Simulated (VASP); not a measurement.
# Ta2O5 (Pbam) in VASP: a series of runs

Runs on Ta2O5. Level: PBEsol. Tasks: single point.

Everything below comes from runs of VASP 6.6.1. Logs are shortened: lines on timing, memory, paths and dates and some standing lists are left out, and cuts for length are marked.

## (1) The cell of the first run

Symmetry: Pbam, No. 55, orthorhombic system. The conventional cell has a = 5.702 Å, b = 11.985 Å, c = 3.570 Å, α = 90.00°, β = 90.00°, γ = 90.00°. Ta (site symmetry m) has 5 O at 1.81 to 2.04 Å within 2.4 Å. O (site symmetry m) has 2 Ta at 1.92 Å within 2.5 Å. Within 2.4 Å of O (site symmetry m) lie 2 Ta at 1.81 to 2.04 Å. Within 2.5 Å of O (site symmetry 2/m) lie 2 Ta at 1.91 Å.

## (2) Single point, PBEsol

Input file INCAR:

```
SYSTEM = Ta2O5
  PREC = Accurate
  ENCUT = 600
  EDIFF = 1E-6
  ISMEAR = 0
  SIGMA = 0.01
  LREAL = .False.
  LASPH = .True.
  NELM = 120
  ALGO = Normal
  ISIF = 2
  LWAVE = .False.
  LCHARG = .False.
  GGA = PS
  NBANDS = 124
  GGA_COMPAT = .False.
```

Input file KPOINTS:

```
regular mesh
0
Gamma
  1 1 4
  0 0 0
```

Input file POSCAR:

```
Ta2O5
1.0
    5.7020527300     11.9846651800      0.0000000000
   -5.7020527300     11.9846651800      0.0000000000
    0.0000000000      0.0000000000      3.5696847675
Ta O
8 20
Direct
    0.0040365122      0.8533267278      0.5000000000
    0.5040365122      0.3533267278      0.5000000000
    0.4959634878      0.6466732722      0.5000000000
    0.9959634878      0.1466732722      0.5000000000
    0.1466732722      0.4959634878      0.5000000000
    0.6466732722      0.9959634878      0.5000000000
    0.3533267278      0.0040365122      0.5000000000
    0.8533267278      0.5040365122      0.5000000000
    0.0727960082      0.8109375436      0.0000000000
    0.5727960082      0.3109375436      0.0000000000
    0.4272039918      0.6890624564      0.0000000000
    0.9272039918      0.1890624564      0.0000000000
    0.1890624564      0.4272039918      0.0000000000
    0.6890624564      0.9272039918      0.0000000000
    0.3109375436      0.0727960082      0.0000000000
    0.8109375436      0.5727960082      0.0000000000
    0.0639516310      0.6688377183      0.5000000000
    0.5639516310      0.1688377183      0.5000000000
    0.4360483690      0.8311622817      0.5000000000
    0.9360483690      0.3311622817      0.5000000000
    0.3311622817      0.4360483690      0.5000000000
    0.8311622817      0.9360483690      0.5000000000
    0.1688377183      0.0639516310      0.5000000000
    0.6688377183      0.5639516310      0.5000000000
    0.0000000000      0.0000000000      0.5000000000
    0.5000000000      0.5000000000      0.5000000000
    0.0000000000      0.5000000000      0.5000000000
    0.5000000000      0.0000000000      0.5000000000
```

Potentials or basis: VASP PAW PBE potentials, release 64 (Ta_pv, O).

Command:

```
cat potpaw_PBE.64/Ta_pv/POTCAR potpaw_PBE.64/O/POTCAR > POTCAR
mpirun -np 1 vasp_std > vasp.out
```

OUTCAR:

```text
SYSTEM = Ta2O5
   PREC = Accurate
   ENCUT = 600
   EDIFF = 1E-6
   ISMEAR = 0
   LREAL = .False.
   LASPH = .True.
   NELM = 120
   ISIF = 2
   GGA = PS

 ion  position               nearest neighbor table
   1  0.004  0.853  0.500-  22 1.81  25 1.91   9 1.92   9 1.92  17 2.04
   2  0.504  0.353  0.500-  21 1.81  26 1.91  10 1.92  10 1.92  18 2.04
   3  0.496  0.647  0.500-  24 1.81  26 1.91  11 1.92  11 1.92  19 2.04
   4  0.996  0.147  0.500-  23 1.81  25 1.91  12 1.92  12 1.92  20 2.04
   5  0.147  0.496  0.500-  17 1.81  27 1.91  13 1.92  13 1.92  21 2.04
   6  0.647  0.996  0.500-  18 1.81  28 1.91  14 1.92  14 1.92  22 2.04
   7  0.353  0.004  0.500-  19 1.81  28 1.91  15 1.92  15 1.92  23 2.04
   8  0.853  0.504  0.500-  20 1.81  27 1.91  16 1.92  16 1.92  24 2.04
   9  0.073  0.811  0.000-   1 1.92   1 1.92
  10  0.573  0.311  0.000-   2 1.92   2 1.92
  11  0.427  0.689  0.000-   3 1.92   3 1.92
  12  0.927  0.189  0.000-   4 1.92   4 1.92
  13  0.189  0.427  0.000-   5 1.92   5 1.92
  14  0.689  0.927  0.000-   6 1.92   6 1.92
[... 12 lines left out ...]
  27  0.000  0.500  0.500-   5 1.91   8 1.91
  28  0.500  0.000  0.500-   6 1.91   7 1.91

  LATTYP: Found a base centered orthorhombic cell.
 ALAT       =    11.4041054600
 B/A-ratio  =     2.1018159157
 C/A-ratio  =     0.3130175164

  Lattice vectors:

 A1 = (   5.7020527300, -11.9846651800,   0.0000000000)
 A2 = (   5.7020527300,  11.9846651800,   0.0000000000)
 A3 = (   0.0000000000,   0.0000000000,   3.5696847675)

Analysis of symmetry for initial positions (statically):
=====================================================================
 Subroutine PRICEL returns following result:

  LATTYP: Found a simple orthorhombic cell.
 ALAT       =     3.5696847675
 B/A-ratio  =     1.5973546970
 C/A-ratio  =     3.3573455250

  Lattice vectors:

 A1 = (   0.0000000000,   0.0000000000,   3.5696847675)
 A2 = (   5.7020527300,   0.0000000000,   0.0000000000)
 A3 = (   0.0000000000,  11.9846651800,   0.0000000000)

   2 primitive cells build up your supercell.

 Routine SETGRP: Setting up the symmetry group for a
 base centered orthorhombic supercell.

 Subroutine GETGRP returns: Found  8 space group operations
 (whereof  4 operations were pure point group operations)
 out of a pool of  8 trial point group operations.

The static configuration has the point symmetry C_2h.
 The point group associated with its full space group is D_2h.

Analysis of symmetry for dynamics (positions and initial velocities):
=====================================================================
 Subroutine PRICEL returns following result:

  LATTYP: Found a simple orthorhombic cell.
 ALAT       =     3.5696847675
 B/A-ratio  =     1.5973546970
 C/A-ratio  =     3.3573455250

  Lattice vectors:

 A1 = (   0.0000000000,   0.0000000000,   3.5696847675)
 A2 = (   5.7020527300,   0.0000000000,   0.0000000000)
 A3 = (   0.0000000000,  11.9846651800,   0.0000000000)

   2 primitive cells build up your supercell.

 Routine SETGRP: Setting up the symmetry group for a
 base centered orthorhombic supercell.

 Subroutine GETGRP returns: Found  8 space group operations
 (whereof  4 operations were pure point group operations)
 out of a pool of  8 trial point group operations.

The dynamic configuration has the point symmetry C_2h.
 The point group associated with its full space group is D_2h.

 Subroutine INISYM returns: Found  8 space group operations
 (whereof  4 operations are pure point group operations),
 and found     2 'primitive' translations

----------------------------------------------------------------------------------------

                                     Primitive cell

  volume of cell :     243.9422

  direct lattice vectors                    reciprocal lattice vectors
     0.000000000  0.000000000  3.569684768     0.000000000  0.000000000  0.280136781
     5.702052730  0.000000000  0.000000000     0.175375439  0.000000000  0.000000000
     0.000000000 11.984665180  0.000000000     0.000000000  0.083439961  0.000000000

  length of vectors
     3.569684768  5.702052730 11.984665180     0.280136781  0.175375439  0.083439961

  position of ions in fractional coordinates (direct lattice)
     0.500000000  0.150709784  0.857363240
     0.500000000  0.849290216  0.142636760
     0.500000000  0.650709784  0.642636760
     0.500000000  0.349290216  0.357363240
     0.000000000  0.261858465  0.883733552
     0.000000000  0.738141535  0.116266448
     0.000000000  0.761858465  0.616266448
     0.000000000  0.238141535  0.383733552
     0.500000000  0.395113913  0.732789349
     0.500000000  0.604886087  0.267210651
     0.500000000  0.895113913  0.767210651
     0.500000000  0.104886087  0.232789349
     0.500000000  0.000000000  0.000000000
     0.500000000  0.500000000  0.500000000

  ion indices of the primitive-cell ions
   primitive index   ion index
                 1           1
                 2           4
                 3           5
                 4           7
                 5           9
                 6          12
                 7          14
                 8          16
                 9          17
                10          19
                11          22
                12          23
                13          25
                14          27

----------------------------------------------------------------------------------------

 KPOINTS: regular mesh

Automatic generation of k-mesh.
 Grid dimensions read from file:
 generate k-points for:    1    1    4

 Generating k-lattice:

  Cartesian coordinates                     Fractional coordinates (reciprocal lattice)
     0.087687719  0.041719981  0.000000000     1.000000000 -0.000000000  0.000000000
    -0.087687719  0.041719981  0.000000000    -0.000000000  1.000000000  0.000000000
     0.000000000  0.000000000  0.070034195     0.000000000  0.000000000  0.250000000

  Length of vectors
     0.097106606  0.097106606  0.070034195

  Shift w.r.t. Gamma in fractional coordinates (k-lattice)
     0.000000000  0.000000000  0.000000000

 Subroutine IBZKPT returns following result:
 ===========================================

 Found      3 irreducible k-points:

 Following reciprocal coordinates:
            Coordinates               Weight
  0.000000  0.000000  0.000000      1.000000
  0.000000  0.000000  0.250000      2.000000
  0.000000  0.000000  0.500000      1.000000
   k-points           NKPTS =      3   k-points in BZ     NKDIM =      3   number of bands    NBANDS=    124
   number of dos      NEDOS =    301   number of ions     NIONS =     28
   total plane-waves  NPLWV = 349920
   dimension x,y,z NGX =   108 NGY =  108 NGZ =   30
   dimension x,y,z NGXF=   216 NGYF=  216 NGZF=   60
   ions per type =               8  20
   NGX,Y,Z   is equivalent  to a cutoff of  13.53, 13.53, 13.97 a.u.
   NGXF,Y,Z  is equivalent  to a cutoff of  27.06, 27.06, 27.94 a.u.
 SYSTEM =  Ta2O5
   PREC   = accura    normal or accurate (medium, high low for compatibility)
   ISTART =      0    job   : 0-new  1-cont  2-samecut
   ICHARG =      2    charge: 1-file 2-atom 10-const
   ISPIN  =      1    spin polarized calculation?
   LNONCOLLINEAR =      F non collinear calculations
   LSORBIT =      F    spin-orbit coupling
   LASPH  =      T    aspherical Exc in radial PAW
   ENCUT  =  600.0 eV  44.10 Ry    6.64 a.u.  26.51 26.51  7.13*2*pi/ulx,y,z
   NELM   =    120;   NELMIN=  2; NELMDL= -5     # of ELM steps
   EDIFF  = 0.1E-05   stopping-criterion for ELM
   LREAL  =      F    real-space projection
[... 7 lines left out ...]
   TEBEG  =    0.0;   TEEND  =   0.0 temperature during run
   PSTRESS=    0.0 pullay stress
   NELECT =     208.0000    total number of electrons
   NUPDOWN=      -1.0000    fix difference up-down
   EMIN   =  10.00;   EMAX   =-10.00  energy-range for DOS
   EFERMI =   0.00;   METHOD = LEGACY
   ISMEAR =     0;   SIGMA  =   0.01  broadening in eV -4-tet -1-fermi 0-gaus
   EFERMI_NEDOS =   21; number of points for ismear=-14 and -15
   IALGO  =     38    algorithm
   IMIX   =      4    mixing-type and parameters
     AMIX     =   0.40;   BMIX     =  1.00
     AMIX_MAG =   1.60;   BMIX_MAG =  1.00
  volume/ion in A,a.u.               =      17.42       117.59
  Fermi-wavevector in a.u.,A,eV,Ry     =   1.232131  2.328390 20.655647  1.518147
  Thomas-Fermi vector in A             =   2.366913
   LORBIT       =      0    0 simple, 1 ext, 2 COOP (PROOUT), +10 PAW based schemes
   GGA     = PS    functional components
   LHFCALC =     F    Hartree Fock is set to
   AEXX    =    0.0000 exact exchange contribution
   IVDW    =     0    specifies the selected vdW correction
   LEPSILON=     F    determine dielectric tensor
   LRPA    =     F    only Hartree local field effects (RPA)
 non-spin polarized calculation
 Gauss-broadening in eV      SIGMA  =   0.01
  energy-cutoff  :      600.00
  volume of cell :      487.88
 maximum number of plane-waves:     16326
 NGX is ok and might be reduce to   108
   NGX = 53   NGY = 53   NGZ = 15

 number of electron     208.0000022 magnetization

 Free energy of the ion-electron system (eV)
  ---------------------------------------------------
  ext. energy  EPLUGINS =         0.00000000
  ---------------------------------------------------
  free energy    TOTEN  =      -281.86784564 eV

  energy without entropy =     -281.86784564  energy(sigma->0) =     -281.86784564

 E-fermi :  -0.7496     XC(G=0):  -8.6906

 val. band max:       -0.8156274850   @ k =   0.0000   0.0000   0.5000
 cond. band min:       2.1624398237   @ k =   0.0000   0.0000   0.5000
 fundamental gap:      2.9780673087
 Fermi energy:        -0.7495801961

 k-point     1 :       0.0000    0.0000    0.0000
  band No.  band energies     occupation
      1     -34.9373      2.00000
      2     -34.9345      2.00000
      3     -34.9249      2.00000
      4     -34.9249      2.00000
      5     -34.9243      2.00000
      6     -34.9243      2.00000
[... 108 lines left out ...]
    115       4.0858      0.00000
    116       4.0858      0.00000

 k-point     2 :       0.0000    0.0000    0.2500
  band No.  band energies     occupation
      1     -34.9299      2.00000
      2     -34.9272      2.00000
      3     -34.9179      2.00000
      4     -34.9179      2.00000
      5     -34.9172      2.00000
      6     -34.9172      2.00000
[... 108 lines left out ...]
    115       4.3061      0.00000
    116       4.3340      0.00000

 k-point     3 :       0.0000    0.0000    0.5000
  band No.  band energies     occupation
      1     -34.9180      2.00000
      2     -34.9153      2.00000
      3     -34.9064      2.00000
      4     -34.9064      2.00000
      5     -34.9055      2.00000
      6     -34.9055      2.00000
[... 108 lines left out ...]
    115       3.8575      0.00000
    116       3.8575      0.00000
 [bands above 116 left out]

------------------------ aborting loop because EDIFF is reached ----------------------------------------

  FORCE on cell =-STRESS in cart. coord.  units (eV):
  Direction    XX          YY          ZZ          XY          YZ          ZX
  --------------------------------------------------------------------------------------
  -------------------------------------------------------------------------------------
  Total        2.6579088      2.6165821      2.0578467      0.0000000      0.0000000      0.0000000
  in kB        8.7283802      8.5926666      6.7578197      0.0000000      0.0000000      0.0000000
  external PRESSURE =       8.0262888 kB  Pullay stress =       0.0000000 kB

 VOLUME and BASIS-vectors are now :
 -----------------------------------------------------------------------------
  energy-cutoff  :      600.00
  volume of cell :      487.88
      direct lattice vectors                 reciprocal lattice vectors
     5.702052730 11.984665180  0.000000000     0.087687719  0.041719981  0.000000000
    -5.702052730 11.984665180  0.000000000    -0.087687719  0.041719981  0.000000000
     0.000000000  0.000000000  3.569684768     0.000000000  0.000000000  0.280136781

 POSITION                                       TOTAL-FORCE (eV/Angst)
 -----------------------------------------------------------------------------------
     -4.84270     10.27521      1.78484         0.105256      0.043445      0.000000
      0.85936     10.27521      1.78484         0.105256      0.043445      0.000000
     -0.85936     13.69412      1.78484        -0.105256     -0.043445     -0.000000
      4.84270     13.69412      1.78484        -0.105256     -0.043445     -0.000000
     -1.99167      7.70179      1.78484         0.105256     -0.043445      0.000000
     -1.99167     19.68645      1.78484         0.105256     -0.043445      0.000000
[... 20 lines left out ...]
     -2.85103      5.99233      1.78484        -0.000000     -0.000000      0.000000
      2.85103      5.99233      1.78484        -0.000000     -0.000000      0.000000
 -----------------------------------------------------------------------------------
    total drift:                               -0.000000      0.000000      0.000000

  FREE ENERGIE OF THE ION-ELECTRON SYSTEM (eV)
  ---------------------------------------------------
  free  energy   TOTEN  =      -281.8678456357 eV

  energy  without entropy=     -281.8678456357  energy(sigma->0) =     -281.86784564
```

It took 13 min on 1 thread of Oxide Virtual Turin-like, shared host; peak memory 0.73 GiB.

Results:

```yaml
Free_energy: -281.8678 eV
Pressure: 0.8 GPa
Largest_force: 0.154 eV/Å
Band_gap_on_the_k_mesh: 2.98 eV
```

Forces in eV/Å, atoms in the order of the input:
```
Ta   0.105  0.043  0.000
Ta   0.105  0.043  0.000
Ta  -0.105 -0.043  0.000
Ta  -0.105 -0.043  0.000
Ta   0.105 -0.043  0.000
Ta   0.105 -0.043  0.000
Ta  -0.105  0.043  0.000
Ta  -0.105  0.043  0.000
O    0.083  0.034  0.000
O    0.083  0.034  0.000
O   -0.083 -0.034  0.000
O   -0.083 -0.034  0.000
O    0.083 -0.034  0.000
O    0.083 -0.034  0.000
O   -0.083  0.034  0.000
O   -0.083  0.034  0.000
O   -0.132  0.078  0.000
O   -0.132  0.078  0.000
O    0.132 -0.078  0.000
O    0.132 -0.078  0.000
O   -0.132 -0.078  0.000
O   -0.132 -0.078  0.000
O    0.132  0.078  0.000
O    0.132  0.078  0.000
O    0.000  0.000  0.000
O    0.000  0.000  0.000
O    0.000  0.000  0.000
O    0.000  0.000  0.000
```

Levels at points of the mesh, in eV from the valence-band top:
| k point | band 101 | band 102 | band 103 | band 104 | band 105 | band 106 | band 107 | band 108 |
| --- | --- | --- | --- | --- | --- | --- | --- | --- |
| (0.00, 0.00, 0.00) | -0.68 | -0.66 | -0.66 | -0.39 | 3.17 | 3.23 | 3.35 | 3.35 |
| (0.00, 0.00, 0.50) | -0.14 | -0.06 | -0.06 | 0.00 | 2.98 | 4.13 | 4.27 | 4.40 |

Caveat: the k points lie up to 0.61 Å⁻¹ apart; the PAW data sets were made with another functional, which shifts forces and pressure a little; spin-orbit coupling is left out, which moves the levels of the heavy elements. A k mesh can miss the band edges.

## (3) Single point, PBEsol

Input file INCAR:

```
  PREC = Accurate
  ENCUT = 600
  EDIFF = 1E-6
  ISMEAR = 0
  SIGMA = 0.01
  LREAL = F
  LASPH = T
  NELM = 120
  ALGO = Normal
  ISIF = 2
  LWAVE = F
  LCHARG = F
  GGA = PS
  NBANDS = 124
  GGA_COMPAT = F
```

Input file KPOINTS:

```
Automatic mesh
0
Gamma
  1 1 4
```

POSCAR is that of step 2.

Potentials or basis: VASP PAW PBE potentials, release 64 (Ta_pv, O).

Command:

```
cat potpaw_PBE.64/Ta_pv/POTCAR potpaw_PBE.64/O/POTCAR > POTCAR
mpirun -np 1 vasp_std > vasp.out
```

Run time: 13 min. Hardware: 1 thread of Oxide Virtual Turin-like, shared host; peak memory 0.73 GiB.

Results (log left out):

```yaml
Free_energy: -281.8678 eV
Pressure: 0.8 GPa
Largest_force: 0.154 eV/Å
Band_gap_on_the_k_mesh: 2.98 eV
```

Forces on the atoms (eV/Å):
```
Ta   0.105  0.043  0.000
Ta   0.105  0.043  0.000
Ta  -0.105 -0.043  0.000
Ta  -0.105 -0.043  0.000
Ta   0.105 -0.043  0.000
Ta   0.105 -0.043  0.000
Ta  -0.105  0.043  0.000
Ta  -0.105  0.043  0.000
O    0.083  0.034  0.000
O    0.083  0.034  0.000
O   -0.083 -0.034  0.000
O   -0.083 -0.034  0.000
O    0.083 -0.034  0.000
O    0.083 -0.034  0.000
O   -0.083  0.034  0.000
O   -0.083  0.034  0.000
O   -0.132  0.078  0.000
O   -0.132  0.078  0.000
O    0.132 -0.078  0.000
O    0.132 -0.078  0.000
O   -0.132 -0.078  0.000
O   -0.132 -0.078  0.000
O    0.132  0.078  0.000
O    0.132  0.078  0.000
O    0.000  0.000  0.000
O    0.000  0.000  0.000
O    0.000  0.000  0.000
O    0.000  0.000  0.000
```

Stress tensor (GPa, compression positive):
```
0.87 0.00 0.00
0.00 0.86 0.00
0.00 0.00 0.68
```

Levels at points of the mesh, in eV from the valence-band top:
| k point | band 102 | band 103 | band 104 | band 105 | band 106 | band 107 |
| --- | --- | --- | --- | --- | --- | --- |
| (0.00, 0.00, 0.00) | -0.66 | -0.66 | -0.39 | 3.17 | 3.23 | 3.35 |
| (0.00, 0.00, 0.50) | -0.06 | -0.06 | 0.00 | 2.98 | 4.13 | 4.27 |

Caveat: the k points lie up to 0.61 Å⁻¹ apart; the PAW data sets were made with another functional, which shifts forces and pressure a little; spin-orbit coupling is left out, which moves the levels of the heavy elements. A k mesh can miss the band edges.
